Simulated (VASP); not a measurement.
# Ta3Sb (Pm-3n) in VASP: single point with PBEsol

Aim: the single point of Ta3Sb with PBEsol.

Program: VASP 6.6.1. These are calculated values, not measurements. Logs are shortened: lines on timing, memory, paths and dates and some standing lists are left out, and cuts for length are marked.

## Step 1: The cell of the first run

It takes space group Pm-3n (No. 223, cubic). Conventional cell: a = 5.239 Å, b = 5.239 Å, c = 5.239 Å, α = 90.00°, β = 90.00°, γ = 90.00°. Within 3.5 Å of Ta (site symmetry -4m2) lie 10 Ta at 2.62 to 3.21 Å and 4 Sb at 2.93 Å. Within 3.9 Å of Sb (site symmetry m-3) lie 12 Ta at 2.93 Å.

## Step 2: Single point, PBEsol

POSCAR reads:

```
Ta3Sb
1.0
    5.2391838088      0.0000000000      0.0000000000
    0.0000000000      5.2391838088      0.0000000000
    0.0000000000      0.0000000000      5.2391838088
Ta Sb
6 2
Direct
    0.2500000000      0.0000000000      0.5000000000
    0.5000000000      0.7500000000      0.0000000000
    0.7500000000      0.0000000000      0.5000000000
    0.5000000000      0.2500000000      0.0000000000
    0.0000000000      0.5000000000      0.7500000000
    0.0000000000      0.5000000000      0.2500000000
    0.0000000000      0.0000000000      0.0000000000
    0.5000000000      0.5000000000      0.5000000000
```

INCAR.step1 reads:

```
SYSTEM = Ta3Sb
  PREC = Accurate
  ENCUT = 520
  EDIFF = 1E-7
  ISMEAR = 0
  SIGMA = 0.1
  LREAL = .FALSE.
  LASPH = .TRUE.
  NELM = 80
  ALGO = Fast
  ISIF = 2
  LWAVE = .FALSE.
  LCHARG = .TRUE.
  LMAXMIX = 4
  GGA = PS
  NBANDS = 48
```

KPOINTS.step1 reads:

```
regular mesh
0
G
  8 8 8
  0 0 0
```

INCAR.step2 reads:

```
SYSTEM = Ta3Sb
  PREC = Accurate
  ENCUT = 520
  EDIFF = 1E-7
  ISMEAR = -5
  SIGMA = 0.1
  LREAL = .FALSE.
  LASPH = .TRUE.
  NELM = 80
  ALGO = Fast
  ISIF = 2
  LWAVE = .FALSE.
  LCHARG = .FALSE.
  LMAXMIX = 4
  GGA = PS
  LORBIT = 11
  NEDOS = 1001
  ICHARG = 11
```

KPOINTS.step2 reads:

```
regular mesh
0
G
  12 12 12
  0 0 0
```

Potentials or basis: VASP PAW PBE potentials, release 64 (Ta_pv, Sb).

Started as:

```sh
> cat potpaw_PBE.64/Ta_pv/POTCAR potpaw_PBE.64/Sb/POTCAR > POTCAR
> cp INCAR.step1 INCAR
> cp KPOINTS.step1 KPOINTS
> mpirun -np 1 vasp_std > vasp.out
> cp INCAR.step2 INCAR
> cp KPOINTS.step2 KPOINTS
> mpirun -np 1 vasp_std > vasp.out
```

OUTCAR:

```text
SYSTEM = Ta3Sb
   PREC = Accurate
   ENCUT = 520
   EDIFF = 1E-7
   ISMEAR = -5
   LREAL = .FALSE.
   LASPH = .TRUE.
   NELM = 80
   ISIF = 2
   GGA = PS
   LORBIT = 11
   ICHARG = 11

 ion  position               nearest neighbor table
   1  0.250  0.000  0.500-   3 2.62   3 2.62   8 2.93   7 2.93   8 2.93   7 2.93   4 3.21   2 3.21
                             4 3.21   5 3.21   5 3.21   6 3.21   6 3.21   2 3.21
   2  0.500  0.750  0.000-   4 2.62   4 2.62   8 2.93   8 2.93   7 2.93   7 2.93   1 3.21   1 3.21
                             3 3.21   5 3.21   6 3.21   5 3.21   6 3.21   3 3.21
   3  0.750  0.000  0.500-   1 2.62   1 2.62   8 2.93   7 2.93   8 2.93   7 2.93   4 3.21   2 3.21
                             4 3.21   5 3.21   5 3.21   6 3.21   6 3.21   2 3.21
   4  0.500  0.250  0.000-   2 2.62   2 2.62   8 2.93   8 2.93   7 2.93   7 2.93   3 3.21   1 3.21
                             3 3.21   5 3.21   6 3.21   5 3.21   6 3.21   1 3.21
   5  0.000  0.500  0.750-   6 2.62   6 2.62   8 2.93   7 2.93   7 2.93   8 2.93   3 3.21   4 3.21
                             1 3.21   3 3.21   1 3.21   2 3.21   4 3.21   2 3.21
   6  0.000  0.500  0.250-   5 2.62   5 2.62   8 2.93   7 2.93   7 2.93   8 2.93   3 3.21   4 3.21
                             1 3.21   3 3.21   1 3.21   2 3.21   4 3.21   2 3.21
   7  0.000  0.000  0.000-   1 2.93   2 2.93   3 2.93   4 2.93   5 2.93   6 2.93   1 2.93   3 2.93
                             5 2.93   6 2.93   2 2.93   4 2.93
   8  0.500  0.500  0.500-   1 2.93   2 2.93   3 2.93   4 2.93   5 2.93   6 2.93   2 2.93   4 2.93
                             1 2.93   3 2.93   5 2.93   6 2.93

  LATTYP: Found a simple cubic cell.
 ALAT       =     5.2391838088

  Lattice vectors:

 A1 = (   5.2391838088,   0.0000000000,   0.0000000000)
 A2 = (   0.0000000000,   5.2391838088,   0.0000000000)
 A3 = (   0.0000000000,   0.0000000000,   5.2391838088)

Analysis of symmetry for initial positions (statically):
=====================================================================
 Subroutine PRICEL returns:
 Original cell was already a primitive cell.

 Routine SETGRP: Setting up the symmetry group for a
 simple cubic supercell.

 Subroutine GETGRP returns: Found 48 space group operations
 (whereof 24 operations were pure point group operations)
 out of a pool of 48 trial point group operations.

The static configuration has the point symmetry T_h .
 The point group associated with its full space group is O_h .

Analysis of symmetry for dynamics (positions and initial velocities):
=====================================================================
 Subroutine PRICEL returns:
 Original cell was already a primitive cell.

 Routine SETGRP: Setting up the symmetry group for a
 simple cubic supercell.

 Subroutine GETGRP returns: Found 48 space group operations
 (whereof 24 operations were pure point group operations)
 out of a pool of 48 trial point group operations.

The dynamic configuration has the point symmetry T_h .
 The point group associated with its full space group is O_h .

 Subroutine INISYM returns: Found 48 space group operations
 (whereof 24 operations are pure point group operations),
 and found     1 'primitive' translations

----------------------------------------------------------------------------------------

                                     Primitive cell

  volume of cell :     143.8106

  direct lattice vectors                    reciprocal lattice vectors
     5.239183809  0.000000000  0.000000000     0.190869425  0.000000000  0.000000000
     0.000000000  5.239183809  0.000000000     0.000000000  0.190869425  0.000000000
     0.000000000  0.000000000  5.239183809     0.000000000  0.000000000  0.190869425

  length of vectors
     5.239183809  5.239183809  5.239183809     0.190869425  0.190869425  0.190869425

  position of ions in fractional coordinates (direct lattice)
     0.250000000  0.000000000  0.500000000
     0.500000000  0.750000000  0.000000000
     0.750000000  0.000000000  0.500000000
     0.500000000  0.250000000  0.000000000
     0.000000000  0.500000000  0.750000000
     0.000000000  0.500000000  0.250000000
     0.000000000  0.000000000  0.000000000
     0.500000000  0.500000000  0.500000000

  ion indices of the primitive-cell ions
   primitive index   ion index
                 1           1
                 2           2
                 3           3
[... 26 lines left out ...]

 TETIRR: Found    854 inequivalent tetrahedra from    10368

 Subroutine IBZKPT returns following result:
 ===========================================

 Found     84 irreducible k-points:

 Following reciprocal coordinates:
            Coordinates               Weight
  0.000000  0.000000  0.000000      1.000000
  0.083333  0.000000  0.000000      6.000000
  0.166667  0.000000  0.000000      6.000000
  0.250000  0.000000  0.000000      6.000000
  0.333333  0.000000  0.000000      6.000000
  0.416667  0.000000  0.000000      6.000000
[... 16 lines left out ...]
  0.333333  0.333333  0.000000     12.000000
  0.416667  0.333333  0.000000     24.000000
 [... further k-points ...]
   k-points           NKPTS =     84   k-points in BZ     NKDIM =     84   number of bands    NBANDS=     45
   number of dos      NEDOS =   1001   number of ions     NIONS =      8
   total plane-waves  NPLWV =  64000
   dimension x,y,z NGX =    40 NGY =   40 NGZ =   40
   dimension x,y,z NGXF=    80 NGYF=   80 NGZF=   80
   ions per type =               6   2
   NGX,Y,Z   is equivalent  to a cutoff of  12.69, 12.69, 12.69 a.u.
   NGXF,Y,Z  is equivalent  to a cutoff of  25.39, 25.39, 25.39 a.u.
 SYSTEM =  Ta3Sb
   PREC   = accura    normal or accurate (medium, high low for compatibility)
   ISTART =      0    job   : 0-new  1-cont  2-samecut
   ICHARG =     11    charge: 1-file 2-atom 10-const
   ISPIN  =      1    spin polarized calculation?
   LNONCOLLINEAR =      F non collinear calculations
   LSORBIT =      F    spin-orbit coupling
   LASPH  =      T    aspherical Exc in radial PAW
   ENCUT  =  520.0 eV  38.22 Ry    6.18 a.u.   9.74  9.74  9.74*2*pi/ulx,y,z
   NELM   =     80;   NELMIN=  2; NELMDL=  0     # of ELM steps
   EDIFF  = 0.1E-06   stopping-criterion for ELM
   LREAL  =      F    real-space projection
   EDIFFG = 0.1E-05   stopping-criterion for IOM
   NSW    =      0    number of steps for IOM
   IBRION =     -1    ionic relax: 0-MD 1-quasi-New 2-CG
   NFREE  =      0    steps in history (QN), initial steepest desc. (CG)
   ISIF   =      2    stress and relaxation
   ISYM   =      2    0-nonsym 1-usesym 2-fastsym
   POTIM  = 0.5000    time-step for ionic-motion
   TEBEG  =    0.0;   TEEND  =   0.0 temperature during run
   PSTRESS=    0.0 pullay stress
   NELECT =      76.0000    total number of electrons
   NUPDOWN=      -1.0000    fix difference up-down
   EMIN   =  10.00;   EMAX   =-10.00  energy-range for DOS
   EFERMI =   0.00;   METHOD = LEGACY
   ISMEAR =    -5;   SIGMA  =   0.10  broadening in eV -4-tet -1-fermi 0-gaus
   EFERMI_NEDOS =   21; number of points for ismear=-14 and -15
   IALGO  =     68    algorithm
   IMIX   =      4    mixing-type and parameters
     AMIX     =   0.40;   BMIX     =  1.00
     AMIX_MAG =   1.60;   BMIX_MAG =  1.00
  volume/ion in A,a.u.               =      17.98       121.31
  Fermi-wavevector in a.u.,A,eV,Ry     =   1.323577  2.501197 23.835432  1.751855
  Thomas-Fermi vector in A             =   2.453174
   LORBIT       =     11    0 simple, 1 ext, 2 COOP (PROOUT), +10 PAW based schemes
   GGA     = PS    functional components
   LHFCALC =     F    Hartree Fock is set to
   AEXX    =    0.0000 exact exchange contribution
   IVDW    =     0    specifies the selected vdW correction
   LEPSILON=     F    determine dielectric tensor
   LRPA    =     F    only Hartree local field effects (RPA)
 non-spin polarized calculation
 RMM-DIIS sequential band-by-band and
 Fermi weights with tetrahedron method with Bloechl corrections
  energy-cutoff  :      520.00
  volume of cell :      143.81
 maximum number of plane-waves:      3912
 NGX is ok and might be reduce to    40

 number of electron      76.0000002 magnetization

 Free energy of the ion-electron system (eV)
  ---------------------------------------------------
  ext. energy  EPLUGINS =         0.00000000
  ---------------------------------------------------
  free energy    TOTEN  =       -85.60265407 eV

  energy without entropy =      -85.60265407  energy(sigma->0) =      -85.60265407

 E-fermi :   7.8394     XC(G=0): -12.5865

 val. band max:        7.9057660512   @ k =   0.5000   0.5000   0.0000
 cond. band min:       7.7964228761   @ k =   0.5000   0.4167   0.2500
 fundamental gap:     -0.1093431751
 Fermi energy:         7.8394066202

 k-point     1 :       0.0000    0.0000    0.0000
  band No.  band energies     occupation
      1     -27.0114      2.00000
      2     -27.0114      2.00000
      3     -26.8808      2.00000
      4     -26.4117      2.00000
      5     -26.4117      2.00000
      6     -26.4117      2.00000
[... 1141 lines left out ...]
     44       9.6600      0.00000
     45      10.7568      0.00000

 [... further k-points ...]

------------------------ aborting loop because EDIFF is reached ----------------------------------------

  FORCE on cell =-STRESS in cart. coord.  units (eV):
  Direction    XX          YY          ZZ          XY          YZ          ZX
  --------------------------------------------------------------------------------------
  -------------------------------------------------------------------------------------
  Total        0.3074294      0.3074294      0.3074294      0.0000000     -0.0000000     -0.0000000
  in kB        3.4250349      3.4250349      3.4250349      0.0000000     -0.0000000     -0.0000000
  external PRESSURE =       3.4250349 kB  Pullay stress =       0.0000000 kB

 VOLUME and BASIS-vectors are now :
 -----------------------------------------------------------------------------
  energy-cutoff  :      520.00
  volume of cell :      143.81
      direct lattice vectors                 reciprocal lattice vectors
     5.239183809  0.000000000  0.000000000     0.190869425  0.000000000  0.000000000
     0.000000000  5.239183809  0.000000000     0.000000000  0.190869425  0.000000000
     0.000000000  0.000000000  5.239183809     0.000000000  0.000000000  0.190869425

 POSITION                                       TOTAL-FORCE (eV/Angst)
 -----------------------------------------------------------------------------------
      1.30980      0.00000      2.61959        -0.000000     -0.000000     -0.000000
      2.61959      3.92939      0.00000         0.000000     -0.000000     -0.000000
      3.92939      0.00000      2.61959         0.000000      0.000000      0.000000
      2.61959      1.30980      0.00000        -0.000000      0.000000      0.000000
      0.00000      2.61959      3.92939         0.000000      0.000000     -0.000000
      0.00000      2.61959      1.30980        -0.000000      0.000000      0.000000
      0.00000      0.00000      0.00000        -0.000000      0.000000      0.000000
      2.61959      2.61959      2.61959        -0.000000      0.000000      0.000000
 -----------------------------------------------------------------------------------
    total drift:                                0.000000     -0.000000      0.000000

  FREE ENERGIE OF THE ION-ELECTRON SYSTEM (eV)
  ---------------------------------------------------
  free  energy   TOTEN  =       -85.6026540740 eV

  energy  without entropy=      -85.6026540740  energy(sigma->0) =      -85.60265407

 total charge

# of ion       s       p       d       tot
------------------------------------------
    1        0.327   6.163   2.475   8.966
    2        0.327   6.163   2.475   8.966
    3        0.327   6.163   2.475   8.966
    4        0.327   6.163   2.475   8.966
    5        0.327   6.163   2.475   8.966
    6        0.327   6.163   2.475   8.966
    7        1.045   1.375   0.126   2.547
    8        1.045   1.375   0.126   2.547
--------------------------------------------------
tot          4.055  39.729  15.103  58.887
```

It took 7.8 min on 1 thread of AMD EPYC 9R45 (Zen 5), shared host; peak memory 0.49 GiB.

What came out:

* Valence electrons inside the program's atomic spheres: Ta 8.97; Sb 2.55

Caveat: the PAW data sets were made with another functional, which shifts forces and pressure a little; spin-orbit coupling is left out, which moves the levels of the heavy elements.
